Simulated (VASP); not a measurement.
Energy against volume of PbF$_{2}$ (fluorite). All values below come from MS2 meta-GGA, VASP's PBE PAW potentials (set 64) (plane waves; VASP 6.6.1).

| V (Å³/atom) | E (eV/atom) |
|---|---|
| 16.159 | 0.23334 |
| 16.675 | 0.21933 |
| 17.191 | 0.21431 |
| 17.706 | 0.21684 |
| 18.222 | 0.22570 |

**Question.** Fit a third-order Birch-Murnaghan equation of state.

**Answer.** 
```json
{
 "volume_per_atom": "17.26 Å³/atom",
 "bulk_modulus": "76.4 GPa",
 "pressure_derivative_of_the_bulk_modulus": "4.88",
 "lattice_constant_a": "5.917 Å"
}
```

Measured: bulk modulus 64.0 GPa (computed value off by +19.3 %), a 5.940 Å (computed value off by -0.4 %), as given by E. Cadelano et al., The European Physical Journal B (2011), arXiv:1107.5962. The calculation is for a static lattice, while the measured bulk modulus, a hold thermal and zero-point effects, which are part of the difference.

The compound is PbF2 in the fluorite structure, the β form. It was relaxed first.
